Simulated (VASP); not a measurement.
**A VASP study of NbCrP (r2SCAN): structure first, properties next**

What structure and properties does r2SCAN give NbCrP, and how near are they to the measured ones? The steps: relaxing cell and atoms (r2SCAN), second relaxation, single point with fields (r2SCAN), band structure (r2SCAN), density of states (r2SCAN) and field gradients at the nuclei (r2SCAN). The start is a computed cell from the Materials Project.

Calculated with VASP 6.6.1; r2SCAN, spin-polarised from a ferromagnetic start; plane waves and PAW (Nb_sv, Cr_pv, P).

The experiments to compare with:

“First-order phase transition to a nonmagnetic ground state in nonsymmorphic NbCrP” (2020, arxiv:2011.03229) reports for NbCrP, orthorhombic TiNiSi-type, by single-crystal x-ray diffraction (Sn-flux grown twinned crystal, 300 K): lattice constant a (a, Pnma setting) 6.2275 ± 0.0006 Å [twinned Sn-flux crystal, refined composition NbCr0.995P; room temperature]; lattice constant b (b, Pnma setting) 3.5255 ± 0.0003 Å [twinned Sn-flux crystal, refined composition NbCr0.995P; room temperature]; lattice constant c (c, Pnma setting) 7.3775 ± 0.0006 Å [twinned Sn-flux crystal, refined composition NbCr0.995P; room temperature].

### 1. Starting point

Before any relaxation, the start is as follows. It takes space group Pnma (No. 62, orthorhombic). The conventional cell has a = 6.288 Å, b = 3.536 Å, c = 7.421 Å, α = 90.00°, β = 90.00°, γ = 90.00°. Nearest to Nb lie 5 P at 2.61 to 2.71 Å and 4 Cr at 2.83 to 2.86 Å. Nearest to Cr lie 4 P at 2.33 to 2.42 Å and 2 Cr at 2.69 Å and 4 Nb at 2.83 to 2.86 Å. Nearest to P lie 4 Cr at 2.33 to 2.42 Å and 5 Nb at 2.61 to 2.71 Å. Farther neighbours are not listed.

Structure file:

```
Nb Cr P
1.0
     6.28845    0.00000    0.00000
     0.00000    3.53608    0.00000
     0.00000    0.00000    7.42137
Nb Cr P
4 4 4
Cartesian
  3.3332 0.8840 6.1353
  0.1890 0.8840 4.9968
  6.0995 2.6521 2.4246
  2.9552 2.6521 1.2861
  2.2451 2.6521 4.1723
  0.8991 0.8840 0.4617
  5.3893 2.6521 6.9597
  4.0433 0.8840 3.2490
  1.6973 0.8840 2.7502
  4.8415 0.8840 0.9605
  4.5912 2.6521 4.6712
  1.4469 2.6521 6.4609
```

### 2. Relaxing cell and atoms (r2SCAN)

Properties are meant for the cell that this level of theory prefers, so cell and atoms are relaxed first (ISIF = 3) until forces and stress are small; EDIFFG sets the threshold. r2SCAN adds the kinetic-energy density, costs more than a GGA and is run with LASPH.

INCAR reads:

```
SYSTEM = NbCrP
PREC = Accurate
ENCUT = 400
EDIFF = 1E-06
NELM = 100
ISMEAR = 0
SIGMA = 0.05
LREAL = .FALSE.
ALGO = Normal
METAGGA = R2SCAN
LASPH = .TRUE.
NBANDS = 87
ISPIN = 2
MAGMOM = 0 0 0 0 3 3 3 3 0 0 0 0
LMAXMIX = 4
LORBIT = 11
LWAVE = .FALSE.
LCHARG = .FALSE.
KPAR = 8
IBRION = 2
NSW = 60
ISIF = 3
EDIFFG = -0.01
```

POSCAR reads:

```
NbCrP
1.0
    6.2884547106      0.0000000000      0.0000000000
    0.0000000000      3.5360822200      0.0000000000
    0.0000000000      0.0000000000      7.4213666007
Nb Cr P
4 4 4
Direct
    0.5300557600      0.2500000000      0.8267057800
    0.0300557600      0.2500000000      0.6732942200
    0.9699442400      0.7500000000      0.3267057700
    0.4699442400      0.7500000000      0.1732942300
    0.3570215600      0.7500000000      0.5622066200
    0.1429784400      0.2500000000      0.0622066200
    0.8570215600      0.7500000000      0.9377933800
    0.6429784400      0.2500000000      0.4377933800
    0.2699073200      0.2500000000      0.3705804100
    0.7699073200      0.2500000000      0.1294195900
    0.7300926800      0.7500000000      0.6294195900
    0.2300926800      0.7500000000      0.8705804100
```

KPOINTS reads:

```
Automatic mesh
0
Gamma
4 6 3
0 0 0
```

The projector-augmented-wave data sets are Nb_sv, Cr_pv and P (PBE family, release 64).

Run with:

```sh
$ mpirun -np 8 vasp_std
```

The program printed:

```text
[banner, memory and clock lines left out]
running    8 mpi-ranks, on    1 nodes
 distrk:  each k-point on    1 cores,    8 groups
 distr:  one band on    1 cores,    1 groups

 POSCAR found type information on POSCAR NbCrP
 POSCAR found :  3 types and      12 ions
|                                                                             |
|           W    W    AA    RRRRR   N    N  II  N    N   GGGG   !!!           |
|           W    W   A  A   R    R  NN   N  II  NN   N  G    G  !!!           |
|           W    W  A    A  R    R  N N  N  II  N N  N  G       !!!           |
|           W WW W  AAAAAA  RRRRR   N  N N  II  N  N N  G  GGG   !            |
|           WW  WW  A    A  R   R   N   NN  II  N   NN  G    G                |
|           W    W  A    A  R    R  N    N  II  N    N   GGGG   !!!           |
|                                                                             |
|     For optimal performance we recommend to set                             |
|       NCORE = 2 up to number-of-cores-per-socket                            |
|     NCORE specifies how many cores store one orbital (NPAR=cpu/NCORE).      |
|     This setting can greatly improve the performance of VASP for DFT.       |
|     The default, NCORE=1 might be grossly inefficient on modern             |
|     multi-core architectures or massively parallel machines. Do your        |
|     Unfortunately you need to use the default for GW and RPA                |
|     calculations (for HF NCORE is supported but not extensively tested      |
|     yet).                                                                   |
|                                                                             |

|                                                                             |
|               ----> ADVICE to this user running VASP <----                  |
|                                                                             |
|     You enforced a specific xc type in the INCAR file but a different       |
|     [... a line on the potential file left out ...]
|     I HOPE YOU KNOW WHAT YOU ARE DOING!                                     |
|                                                                             |

 LDA part: xc-table for (None), standard interpolation
 POSCAR, INCAR and KPOINTS ok, starting setup
 FFT: planning ... GRIDC
 FFT: planning ... GRID_SOFT
 FFT: planning ... GRID
 WAVECAR not read
 entering main loop
       N       E                     dE             d eps       ncg     rms          rms(c)
DAV:   1     0.130065608360E+04    0.13007E+04   -0.55407E+04  8472   0.129E+03
DAV:   2    -0.112843595403E+03   -0.14135E+04   -0.13532E+04  8352   0.493E+02
DAV:   3    -0.235354015300E+03   -0.12251E+03   -0.11406E+03 12120   0.136E+02
DAV:   4    -0.248056018167E+03   -0.12702E+02   -0.12370E+02 13136   0.354E+01
DAV:   5    -0.248988353818E+03   -0.93234E+00   -0.92144E+00 13888   0.828E+00    0.432E+01
DAV:   6    -0.214140600217E+03    0.34848E+02   -0.87191E+01  9612   0.552E+01    0.362E+01
DAV:   7    -0.206308531198E+03    0.78321E+01   -0.50747E+01 10144   0.489E+01    0.190E+01
DAV:   8    -0.204129402898E+03    0.21791E+01   -0.86022E+00 10112   0.145E+01    0.687E+00
DAV:   9    -0.204539108149E+03   -0.40971E+00   -0.18601E+00 11993   0.488E+00    0.443E+00
DAV:  10    -0.204601147475E+03   -0.62039E-01   -0.54572E-01 10721   0.303E+00    0.192E+00
DAV:  11    -0.204628915089E+03   -0.27768E-01   -0.99726E-02 11886   0.140E+00    0.126E+00
DAV:  12    -0.204634009480E+03   -0.50944E-02   -0.18234E-02 11884   0.461E-01    0.822E-01
DAV:  13    -0.204634554795E+03   -0.54532E-03   -0.43122E-03 11812   0.218E-01    0.374E-01
DAV:  14    -0.204634854159E+03   -0.29936E-03   -0.69694E-04 11659   0.109E-01    0.132E-01
DAV:  15    -0.204634938223E+03   -0.84064E-04   -0.48993E-04 10921   0.800E-02    0.543E-02
DAV:  16    -0.204634944834E+03   -0.66106E-05   -0.55859E-05 13216   0.288E-02    0.239E-02
DAV:  17    -0.204634926947E+03    0.17887E-04   -0.65536E-06  9825   0.994E-03    0.108E-02
DAV:  18    -0.204634930953E+03   -0.40066E-05   -0.11727E-06  6585   0.543E-03    0.420E-03
DAV:  19    -0.204634930851E+03    0.10199E-06   -0.28097E-07  6297   0.296E-03
   1 F= -.20463493E+03 E0= -.20463221E+03  d E =-.204635E+03  mag=     7.6488
 curvature:   0.00 expect dE= 0.000E+00 dE for cont linesearch  0.000E+00
 trial: gam= 0.00000 g(F)=  0.273E-02 g(S)=  0.618E-01 ort = 0.000E+00 (trialstep = 0.100E+01)
 search vector abs. value=  0.646E-01
 bond charge predicted
       N       E                     dE             d eps       ncg     rms          rms(c)
DAV:   1    -0.205579352349E+03   -0.94442E+00   -0.24311E+01  8408   0.309E+01    0.979E+00
DAV:   2    -0.206144595222E+03   -0.56524E+00   -0.87806E+00 10034   0.186E+01    0.121E+01
DAV:   3    -0.204674482167E+03    0.14701E+01   -0.29613E+00 10453   0.124E+01    0.316E+00
DAV:   4    -0.204604329351E+03    0.70153E-01   -0.62400E-01 10626   0.373E+00    0.990E-01
DAV:   5    -0.204613414977E+03   -0.90856E-02   -0.93075E-02 13010   0.102E+00    0.712E-01
DAV:   6    -0.204613739991E+03   -0.32501E-03   -0.92542E-03 13233   0.390E-01    0.416E-01
DAV:   7    -0.204615934415E+03   -0.21944E-02   -0.64378E-03 14568   0.215E-01    0.209E-01
DAV:   8    -0.204616409591E+03   -0.47518E-03   -0.83534E-04 13681   0.991E-02    0.895E-02
DAV:   9    -0.204616484603E+03   -0.75013E-04   -0.24031E-04 13313   0.474E-02    0.335E-02
DAV:  10    -0.204616496494E+03   -0.11891E-04   -0.28029E-05 12360   0.192E-02    0.169E-02
DAV:  11    -0.204616493943E+03    0.25508E-05   -0.58545E-06 11097   0.123E-02    0.612E-03
DAV:  12    -0.204616493376E+03    0.56696E-06   -0.60749E-07  5784   0.356E-03
   2 F= -.20461649E+03 E0= -.20461352E+03  d E =0.184375E-01  mag=     7.4670
[...]
3 F= -.20464785E+03 E0= -.20464495E+03  d E =-.129178E-01  mag=     7.5819
[...]
4 F= -.20464829E+03 E0= -.20464546E+03  d E =-.439596E-03  mag=     7.5956
[...]
5 F= -.20464830E+03 E0= -.20464549E+03  d E =-.454475E-03  mag=     7.5995
[...]
6 F= -.20464830E+03 E0= -.20464549E+03  d E =-.453793E-03  mag=     7.5989
[...]
7 F= -.20464843E+03 E0= -.20464564E+03  d E =-.127357E-03  mag=     7.6027
[...]
8 F= -.20464847E+03 E0= -.20464570E+03  d E =-.168890E-03  mag=     7.6068
 curvature:  -1.11 expect dE=-0.147E-03 dE for cont linesearch -0.145E-08
 trial: gam= 0.70558 g(F)=  0.355E-04 g(S)=  0.974E-04 ort = 0.544E-06 (trialstep = 0.102E+01)
 search vector abs. value=  0.246E-03
 bond charge predicted
       N       E                     dE             d eps       ncg     rms          rms(c)
DAV:   1    -0.204648671769E+03   -0.20110E-03   -0.47427E-02  9294   0.154E+00    0.289E-01
DAV:   2    -0.204649849582E+03   -0.11778E-02   -0.12860E-02  9626   0.692E-01    0.369E-01
DAV:   3    -0.204648581613E+03    0.12680E-02   -0.25823E-03  9691   0.368E-01    0.921E-02
DAV:   4    -0.204648540783E+03    0.40830E-04   -0.45193E-04 10102   0.114E-01    0.296E-02
DAV:   5    -0.204648542108E+03   -0.13247E-05   -0.84755E-05 13755   0.341E-02    0.192E-02
DAV:   6    -0.204648545634E+03   -0.35259E-05   -0.68517E-06 11053   0.117E-02    0.103E-02
DAV:   7    -0.204648550532E+03   -0.48977E-05   -0.52117E-06 10408   0.683E-03    0.634E-03
DAV:   8    -0.204648552328E+03   -0.17964E-05   -0.83884E-07  5475   0.436E-03    0.172E-03
DAV:   9    -0.204648552730E+03   -0.40176E-06   -0.42927E-07  5009   0.320E-03
   9 F= -.20464855E+03 E0= -.20464579E+03  d E =-.813567E-04  mag=     7.6044
 trial-energy change:   -0.000081  1 .order   -0.000046   -0.000136    0.000044
 step:   0.8990(harm=  0.7733)  dis= 0.00107  next Energy=  -204.648555 (dE=-0.839E-04)
 reached required accuracy - stopping structural energy minimisation
```

It took 19 min on 8 MPI ranks of AMD EPYC 7R43, shared host; peak memory 4 GiB; 2.4 h of CPU time.

The logs omit lines about the potential files and the build; timing stands in the text.

[end of part 1 of 6]

[Lines on the potential files, build, host, timing and source positions are cut from VASP's logs without a mark.]

[Logs are printed without paths, hosts, clocks, repeated set-up lines and the standing remarks that a program may print on its own settings, such as how far it seeks lower states.]

[Hosts, paths, dates, database ids (printed as entryN), source tags and the programs' standing remarks are cut or masked in the printed files.]

[A measured line is paired with the nearest computed mode of its activity, which favours agreement.]

[In band tables of VASP the shares of atoms and orbitals are scaled to a sum of 1 inside the atoms' spheres.]
